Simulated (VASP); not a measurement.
# SnF4 (I4/mmm) in VASP: a series of runs, part 2 of 2

VASP 6.6.1. The steps go on from the part before.

## 3. Single point, PBEsol (strain +0.080 along x and y, +0.040 along z)

Contents of INCAR:

```
PREC = Accurate
ENCUT = 520
EDIFF = 1E-6
ISMEAR = 0
SIGMA = 0.05
LREAL = False
LASPH = True
NELM = 80
ALGO = Normal
ISIF = 2
LWAVE = False
LCHARG = False
GGA = PS
NBANDS = 29
```

Contents of KPOINTS:

```
regular mesh
0
Gamma
  8 8 8
```

Contents of POSCAR:

```
SnF4
1.0
   -2.1870000000      2.1870000000      4.1236000000
    2.1870000000     -2.1870000000      4.1236000000
    2.1870000000      2.1870000000     -4.1236000000
Sn F
1 4
Direct
    0.0000000000      0.0000000000      0.0000000000
    0.2370000000      0.2370000000      0.0000000000
    0.7630000000      0.7630000000      0.0000000000
    0.5000000000      0.0000000000      0.5000000000
    0.0000000000      0.5000000000      0.5000000000
```

Potentials or basis: VASP PAW PBE potentials, release 64 (Sn_d, F).

Run with:

```bash
> cat potpaw_PBE.64/Sn_d/POTCAR potpaw_PBE.64/F/POTCAR > POTCAR
> mpirun -np 1 vasp_std > vasp.out
```

OUTCAR:

```text
PREC = Accurate
   ENCUT = 520
   EDIFF = 1E-6
   ISMEAR = 0
   LREAL = False
   LASPH = True
   NELM = 80
   ISIF = 2
   GGA = PS

 ion  position               nearest neighbor table
   1  0.000  0.000  0.000-   2 1.95   3 1.95   4 2.19   5 2.19   5 2.19   4 2.19
   2  0.237  0.237  0.000-   1 1.95
   3  0.763  0.763  0.000-   1 1.95
   4  0.500  0.000  0.500-   1 2.19   1 2.19
   5  0.000  0.500  0.500-   1 2.19   1 2.19

  LATTYP: Found a body centered tetragonal cell.
 ALAT       =     4.3740000000
 C/A-ratio  =     1.8855052583

  Lattice vectors:

 A1 = (  -2.1870000000,   2.1870000000,   4.1236000000)
 A2 = (   2.1870000000,  -2.1870000000,   4.1236000000)
 A3 = (   2.1870000000,   2.1870000000,  -4.1236000000)

Analysis of symmetry for initial positions (statically):
=====================================================================
 Subroutine PRICEL returns:
 Original cell was already a primitive cell.

 Routine SETGRP: Setting up the symmetry group for a
 body centered tetragonal supercell.

 Subroutine GETGRP returns: Found 16 space group operations
 (whereof 16 operations were pure point group operations)
 out of a pool of 16 trial point group operations.

The static configuration has the point symmetry D_4h.

Analysis of symmetry for dynamics (positions and initial velocities):
=====================================================================
 Subroutine PRICEL returns:
 Original cell was already a primitive cell.

 Routine SETGRP: Setting up the symmetry group for a
 body centered tetragonal supercell.

 Subroutine GETGRP returns: Found 16 space group operations
 (whereof 16 operations were pure point group operations)
 out of a pool of 16 trial point group operations.

The dynamic configuration has the point symmetry D_4h.

 Subroutine INISYM returns: Found 16 space group operations
 (whereof 16 operations are pure point group operations),
 and found     1 'primitive' translations

----------------------------------------------------------------------------------------

                                     Primitive cell

  volume of cell :      78.8922

  direct lattice vectors                    reciprocal lattice vectors
    -2.187000000  2.187000000  4.123600000     0.000000000  0.228623685  0.121253274
     2.187000000 -2.187000000  4.123600000     0.228623685  0.000000000  0.121253274
     2.187000000  2.187000000 -4.123600000     0.228623685  0.228623685  0.000000000

  length of vectors
     5.154611039  5.154611039  5.154611039     0.258787840  0.258787840  0.323322717

  position of ions in fractional coordinates (direct lattice)
     0.000000000  0.000000000  0.000000000
     0.237000000  0.237000000  0.000000000
     0.763000000  0.763000000  0.000000000
     0.500000000  0.000000000  0.500000000
     0.000000000  0.500000000  0.500000000

  ion indices of the primitive-cell ions
   primitive index   ion index
                 1           1
                 2           2
                 3           3
                 4           4
                 5           5

----------------------------------------------------------------------------------------

[... 25 lines left out ...]
            Coordinates               Weight
  0.000000  0.000000  0.000000      1.000000
  0.125000  0.000000  0.000000      8.000000
  0.250000  0.000000  0.000000      8.000000
  0.375000 -0.000000  0.000000      8.000000
  0.500000  0.000000  0.000000      4.000000
  0.125000  0.125000  0.000000      8.000000
[... 16 lines left out ...]
  0.250000  0.125000  0.125000     16.000000
  0.375000  0.125000  0.125000      8.000000
 [... further k-points ...]
   k-points           NKPTS =     59   k-points in BZ     NKDIM =     59   number of bands    NBANDS=     29
   number of dos      NEDOS =    301   number of ions     NIONS =      5
   total plane-waves  NPLWV =  64000
   dimension x,y,z NGX =    40 NGY =   40 NGZ =   40
   dimension x,y,z NGXF=    80 NGYF=   80 NGZF=   80
   ions per type =               1   4
   NGX,Y,Z   is equivalent  to a cutoff of  12.90, 12.90, 12.90 a.u.
   NGXF,Y,Z  is equivalent  to a cutoff of  25.80, 25.80, 25.80 a.u.
 SYSTEM =  unknown system
   PREC   = accura    normal or accurate (medium, high low for compatibility)
   ISTART =      0    job   : 0-new  1-cont  2-samecut
   ICHARG =      2    charge: 1-file 2-atom 10-const
   ISPIN  =      1    spin polarized calculation?
   LNONCOLLINEAR =      F non collinear calculations
   LSORBIT =      F    spin-orbit coupling
   LASPH  =      T    aspherical Exc in radial PAW
   ENCUT  =  520.0 eV  38.22 Ry    6.18 a.u.   9.58  9.58  9.58*2*pi/ulx,y,z
   NELM   =     80;   NELMIN=  2; NELMDL= -5     # of ELM steps
   EDIFF  = 0.1E-05   stopping-criterion for ELM
   LREAL  =      F    real-space projection
   EDIFFG = 0.1E-04   stopping-criterion for IOM
   NSW    =      0    number of steps for IOM
   IBRION =     -1    ionic relax: 0-MD 1-quasi-New 2-CG
   NFREE  =      0    steps in history (QN), initial steepest desc. (CG)
   ISIF   =      2    stress and relaxation
   ISYM   =      2    0-nonsym 1-usesym 2-fastsym
   POTIM  = 0.5000    time-step for ionic-motion
   TEBEG  =    0.0;   TEEND  =   0.0 temperature during run
   PSTRESS=    0.0 pullay stress
   NELECT =      42.0000    total number of electrons
   NUPDOWN=      -1.0000    fix difference up-down
   EMIN   =  10.00;   EMAX   =-10.00  energy-range for DOS
   EFERMI =   0.00;   METHOD = LEGACY
   ISMEAR =     0;   SIGMA  =   0.05  broadening in eV -4-tet -1-fermi 0-gaus
   EFERMI_NEDOS =   21; number of points for ismear=-14 and -15
   IALGO  =     38    algorithm
   IMIX   =      4    mixing-type and parameters
     AMIX     =   0.40;   BMIX     =  1.00
     AMIX_MAG =   1.60;   BMIX_MAG =  1.00
  volume/ion in A,a.u.               =      15.78       106.48
  Fermi-wavevector in a.u.,A,eV,Ry     =   1.326824  2.507333 23.952529  1.760461
  Thomas-Fermi vector in A             =   2.456182
   LORBIT       =      0    0 simple, 1 ext, 2 COOP (PROOUT), +10 PAW based schemes
   GGA     = PS    functional components
   LHFCALC =     F    Hartree Fock is set to
   AEXX    =    0.0000 exact exchange contribution
   IVDW    =     0    specifies the selected vdW correction
   LEPSILON=     F    determine dielectric tensor
   LRPA    =     F    only Hartree local field effects (RPA)
 non-spin polarized calculation
 Gauss-broadening in eV      SIGMA  =   0.05
  energy-cutoff  :      520.00
  volume of cell :       78.89
 maximum number of plane-waves:      2168
 NGX is ok and might be reduce to    40
   NGX = 19   NGY = 19   NGZ = 19

 number of electron      41.9999979 magnetization

 Free energy of the ion-electron system (eV)
  ---------------------------------------------------
  ext. energy  EPLUGINS =         0.00000000
  ---------------------------------------------------
  free energy    TOTEN  =       -23.37833604 eV

  energy without entropy =      -23.37833604  energy(sigma->0) =      -23.37833604

 E-fermi :  -1.7398     XC(G=0):  -8.9717

 val. band max:       -1.9488233470   @ k =   0.5000   0.5000   0.0000
 cond. band min:       0.4742329145   @ k =   0.0000   0.0000   0.0000
 fundamental gap:      2.4230562615
 Fermi energy:        -1.7397599737

 k-point     1 :       0.0000    0.0000    0.0000
  band No.  band energies     occupation
      1     -22.9813      2.00000
      2     -22.8215      2.00000
      3     -22.4399      2.00000
      4     -21.5106      2.00000
      5     -21.2186      2.00000
      6     -21.0659      2.00000
[... 757 lines left out ...]
     28      13.0395      0.00000
     29      14.2810      0.00000

 [... further k-points ...]

------------------------ aborting loop because EDIFF is reached ----------------------------------------

  FORCE on cell =-STRESS in cart. coord.  units (eV):
  Direction    XX          YY          ZZ          XY          YZ          ZX
  --------------------------------------------------------------------------------------
  -------------------------------------------------------------------------------------
  Total       -6.0621284     -6.0621284     -5.7042069      0.0000000      0.0000000     -0.0000000
  in kB     -123.1123519   -123.1123519   -115.8435250      0.0000000      0.0000000     -0.0000000
  external PRESSURE =    -120.6894096 kB  Pullay stress =       0.0000000 kB

 VOLUME and BASIS-vectors are now :
 -----------------------------------------------------------------------------
  energy-cutoff  :      520.00
  volume of cell :       78.89
      direct lattice vectors                 reciprocal lattice vectors
    -2.187000000  2.187000000  4.123600000     0.000000000  0.228623685  0.121253274
     2.187000000 -2.187000000  4.123600000     0.228623685  0.000000000  0.121253274
     2.187000000  2.187000000 -4.123600000     0.228623685  0.228623685  0.000000000

 POSITION                                       TOTAL-FORCE (eV/Angst)
 -----------------------------------------------------------------------------------
      0.00000      0.00000      0.00000         0.000000      0.000000      0.000000
      0.00000      0.00000      1.95459         0.000000      0.000000     -1.409827
      0.00000      0.00000      6.29261        -0.000000     -0.000000      1.409827
      0.00000      2.18700      0.00000         0.000000      0.000000      0.000000
      2.18700      0.00000      0.00000         0.000000      0.000000      0.000000
 -----------------------------------------------------------------------------------
    total drift:                                0.000000      0.000000     -0.000000

  FREE ENERGIE OF THE ION-ELECTRON SYSTEM (eV)
  ---------------------------------------------------
  free  energy   TOTEN  =       -23.3783360371 eV

  energy  without entropy=      -23.3783360371  energy(sigma->0) =      -23.37833604
```

OSZICAR:

```text
N       E                     dE             d eps       ncg     rms          rms(c)
DAV:   1     0.491856414010E+03    0.49186E+03   -0.21799E+04  3717   0.186E+03
DAV:   2     0.327170023458E+02   -0.45914E+03   -0.43615E+03  4011   0.562E+02
DAV:   3    -0.242894580160E+02   -0.57006E+02   -0.56557E+02  3853   0.167E+02
DAV:   4    -0.262552778706E+02   -0.19658E+01   -0.19632E+01  4004   0.346E+01
DAV:   5    -0.263053724612E+02   -0.50095E-01   -0.50092E-01  4119   0.550E+00    0.990E+00
DAV:   6    -0.235787188156E+02    0.27267E+01   -0.70184E+00  5022   0.348E+01    0.482E+00
DAV:   7    -0.234447307373E+02    0.13399E+00   -0.46868E-01  4211   0.516E+00    0.234E+00
DAV:   8    -0.233773145651E+02    0.67416E-01   -0.11281E-01  4304   0.476E+00    0.414E-01
DAV:   9    -0.233778490017E+02   -0.53444E-03   -0.17966E-02  5145   0.122E+00    0.164E-01
DAV:  10    -0.233783212467E+02   -0.47224E-03   -0.34036E-03  4596   0.594E-01    0.777E-02
DAV:  11    -0.233783310466E+02   -0.97999E-05   -0.38086E-04  4118   0.217E-01    0.364E-02
DAV:  12    -0.233783346921E+02   -0.36454E-05   -0.24278E-05  4375   0.444E-02    0.171E-02
DAV:  13    -0.233783353222E+02   -0.63015E-06   -0.10960E-05  4467   0.452E-02    0.359E-03
DAV:  14    -0.233783360371E+02   -0.71488E-06   -0.11115E-06  2789   0.188E-02
   1 F= -.23378336E+02 E0= -.23378336E+02  d E =-.345497E-11
```

stdout:

```text
POSCAR found type information on POSCAR SnF
 POSCAR found :  2 types and       5 ions
 scaLAPACK will be used
 -----------------------------------------------------------------------------
|                                                                             |
|                                                                             |
|     You enforced a specific xc type in the INCAR file but a different       |
|     I HOPE YOU KNOW WHAT YOU ARE DOING!                                     |
|                                                                             |
 -----------------------------------------------------------------------------

 LDA part: xc-table for (Slater+PW92), standard interpolation
 POSCAR, INCAR and KPOINTS ok, starting setup
 FFT: planning ... GRIDC
 FFT: planning ... GRID_SOFT
 FFT: planning ... GRID
 WAVECAR not read
 entering main loop
```

Run time: 72 s. Hardware: 1 thread of Intel Xeon 6975P-C (Granite Rapids), shared host; peak memory 0.29 GiB.

What came out:

```
Free energy            : -23.3783 eV
Pressure               : -12.1 GPa
Largest force          : 1.410 eV/Å
Band gap on the k mesh : 2.42 eV (least direct gap 2.58 eV)
```

Forces on the atoms (eV/Å):
```
Sn   0.000  0.000  0.000
F    0.000  0.000 -1.410
F    0.000  0.000  1.410
F    0.000  0.000  0.000
F    0.000  0.000  0.000
```

Levels at points of the mesh, in eV from the valence-band top:
| k point | band 19 | band 20 | band 21 | band 22 | band 23 | band 24 |
| --- | --- | --- | --- | --- | --- | --- |
| (0.00, 0.00, 0.00) | -0.67 | -0.15 | -0.15 | 2.42 | 10.97 | 10.97 |
| (0.50, 0.00, 0.00) | -0.46 | -0.39 | -0.18 | 4.45 | 8.08 | 10.68 |
| (0.50, 0.50, 0.00) | -0.26 | -0.15 | 0.00 | 5.89 | 7.60 | 7.99 |
| (0.50, 0.50, 0.50) | -0.57 | -0.13 | -0.13 | 3.21 | 9.70 | 11.25 |

Caveat: the cell differs from its parent crystal (strain +0.080 along x and y, +0.040 along z); the cell stands under tension; the PAW data sets were made with another functional, which shifts forces and pressure a little; spin-orbit coupling is left out, which moves the levels of the heavy elements.

## 4. Single point, PBEsol (strain +0.080 along x and y, +0.080 along z)

Changes to INCAR since step 3:

```diff
@@ -2,3 +2,3 @@
 ENCUT = 520
-EDIFF = 1E-6
+EDIFF = 1E-7
 ISMEAR = 0
```

Contents of KPOINTS:

```
Automatic mesh
0
Gamma
  8 8 8
```

Changes to POSCAR since step 3:

```diff
@@ -2,5 +2,5 @@
 1.0
-   -2.1870000000      2.1870000000      4.1236000000
-    2.1870000000     -2.1870000000      4.1236000000
-    2.1870000000      2.1870000000     -4.1236000000
+   -2.1870000000      2.1870000000      4.2822000000
+    2.1870000000     -2.1870000000      4.2822000000
+    2.1870000000      2.1870000000     -4.2822000000
 Sn F
```

Run with:

```bash
> cat potpaw_PBE.64/Sn_d/POTCAR potpaw_PBE.64/F/POTCAR > POTCAR
> mpirun -np 1 vasp_std > vasp.out
```

Run time: 1.8 min. Hardware: 1 thread of Intel Xeon 6975P-C (Granite Rapids), shared host; peak memory 0.29 GiB.

Results (log left out):

* Free energy: -23.0794 eV
* Pressure: -14.8 GPa
* Largest force: 2.408 eV/Å
* Band gap on the k mesh: 1.78 eV (least direct gap 1.92 eV)

Forces on the atoms (eV/Å):
```
Sn   0.000  0.000  0.000
F    0.000  0.000 -2.408
F    0.000  0.000  2.408
F    0.000  0.000  0.000
F    0.000  0.000  0.000
```

Stress tensor (GPa, compression positive):
```
-12.14   0.00   0.00
  0.00 -12.14   0.00
  0.00   0.00 -20.12
```

Levels at points of the mesh, in eV from the valence-band top:
```
           k point  band 17  band 18  band 19  band 20  band 21  band 22  band 23  band 24  band 25  band 26
(0.00, 0.00, 0.00)    -0.96    -0.82    -0.82    -0.14    -0.14     1.78    10.50    10.50    10.57    11.34
(0.50, 0.00, 0.00)    -1.28    -0.54    -0.48    -0.42    -0.31     3.72     7.60     9.97    10.20    12.81
(0.50, 0.50, 0.00)    -1.13    -0.95    -0.39    -0.19     0.00     5.15     7.14     7.49     9.58    12.71
(0.50, 0.50, 0.50)    -1.28    -0.67    -0.67    -0.11    -0.11     2.45     9.04    10.75    10.75    11.88
```

Caveat: the cell differs from its parent crystal (strain +0.080 along x and y, +0.080 along z); the stress differs along the axes, from -20 to -12 GPa; the PAW data sets were made with another functional, which shifts forces and pressure a little; spin-orbit coupling is left out, which moves the levels of the heavy elements. A k mesh can miss the band edges.

## 5. The runs side by side

| cell | gap on the mesh (eV) | pressure (GPa) | largest force (eV/Å) |
| --- | --- | --- | --- |
| a = 5.216 Å, angles 132.4, 132.4, 69.6°, 5 atoms | 1.83 | -11.5 | 2.31 |
| a = 5.155 Å, angles 129.8, 129.8, 73.7°, 5 atoms | 2.42 | -12.1 | 1.41 |
| a = 5.282 Å, angles 131.1, 131.1, 71.7°, 5 atoms | 1.78 | -14.8 | 2.41 |

Alike in all rows: task single point; level PBEsol; potentials or basis VASP PAW PBE potentials, release 64 (Sn_d, F); no spin polarisation; k mesh 8 × 8 × 8; cutoff (eV) 520; smearing gaussian 0.05 eV.

Caveats: the PAW data sets were made with another functional, which shifts forces and pressure a little; spin-orbit coupling is left out, which moves the levels of the heavy elements; the stress differs along the axes, from -21 to -7 GPa (at least some runs); the cell stands under tension (at least some runs); the stress differs along the axes, from -20 to -12 GPa (at least some runs).

Absolute energies hang on the potentials; compare differences alone.
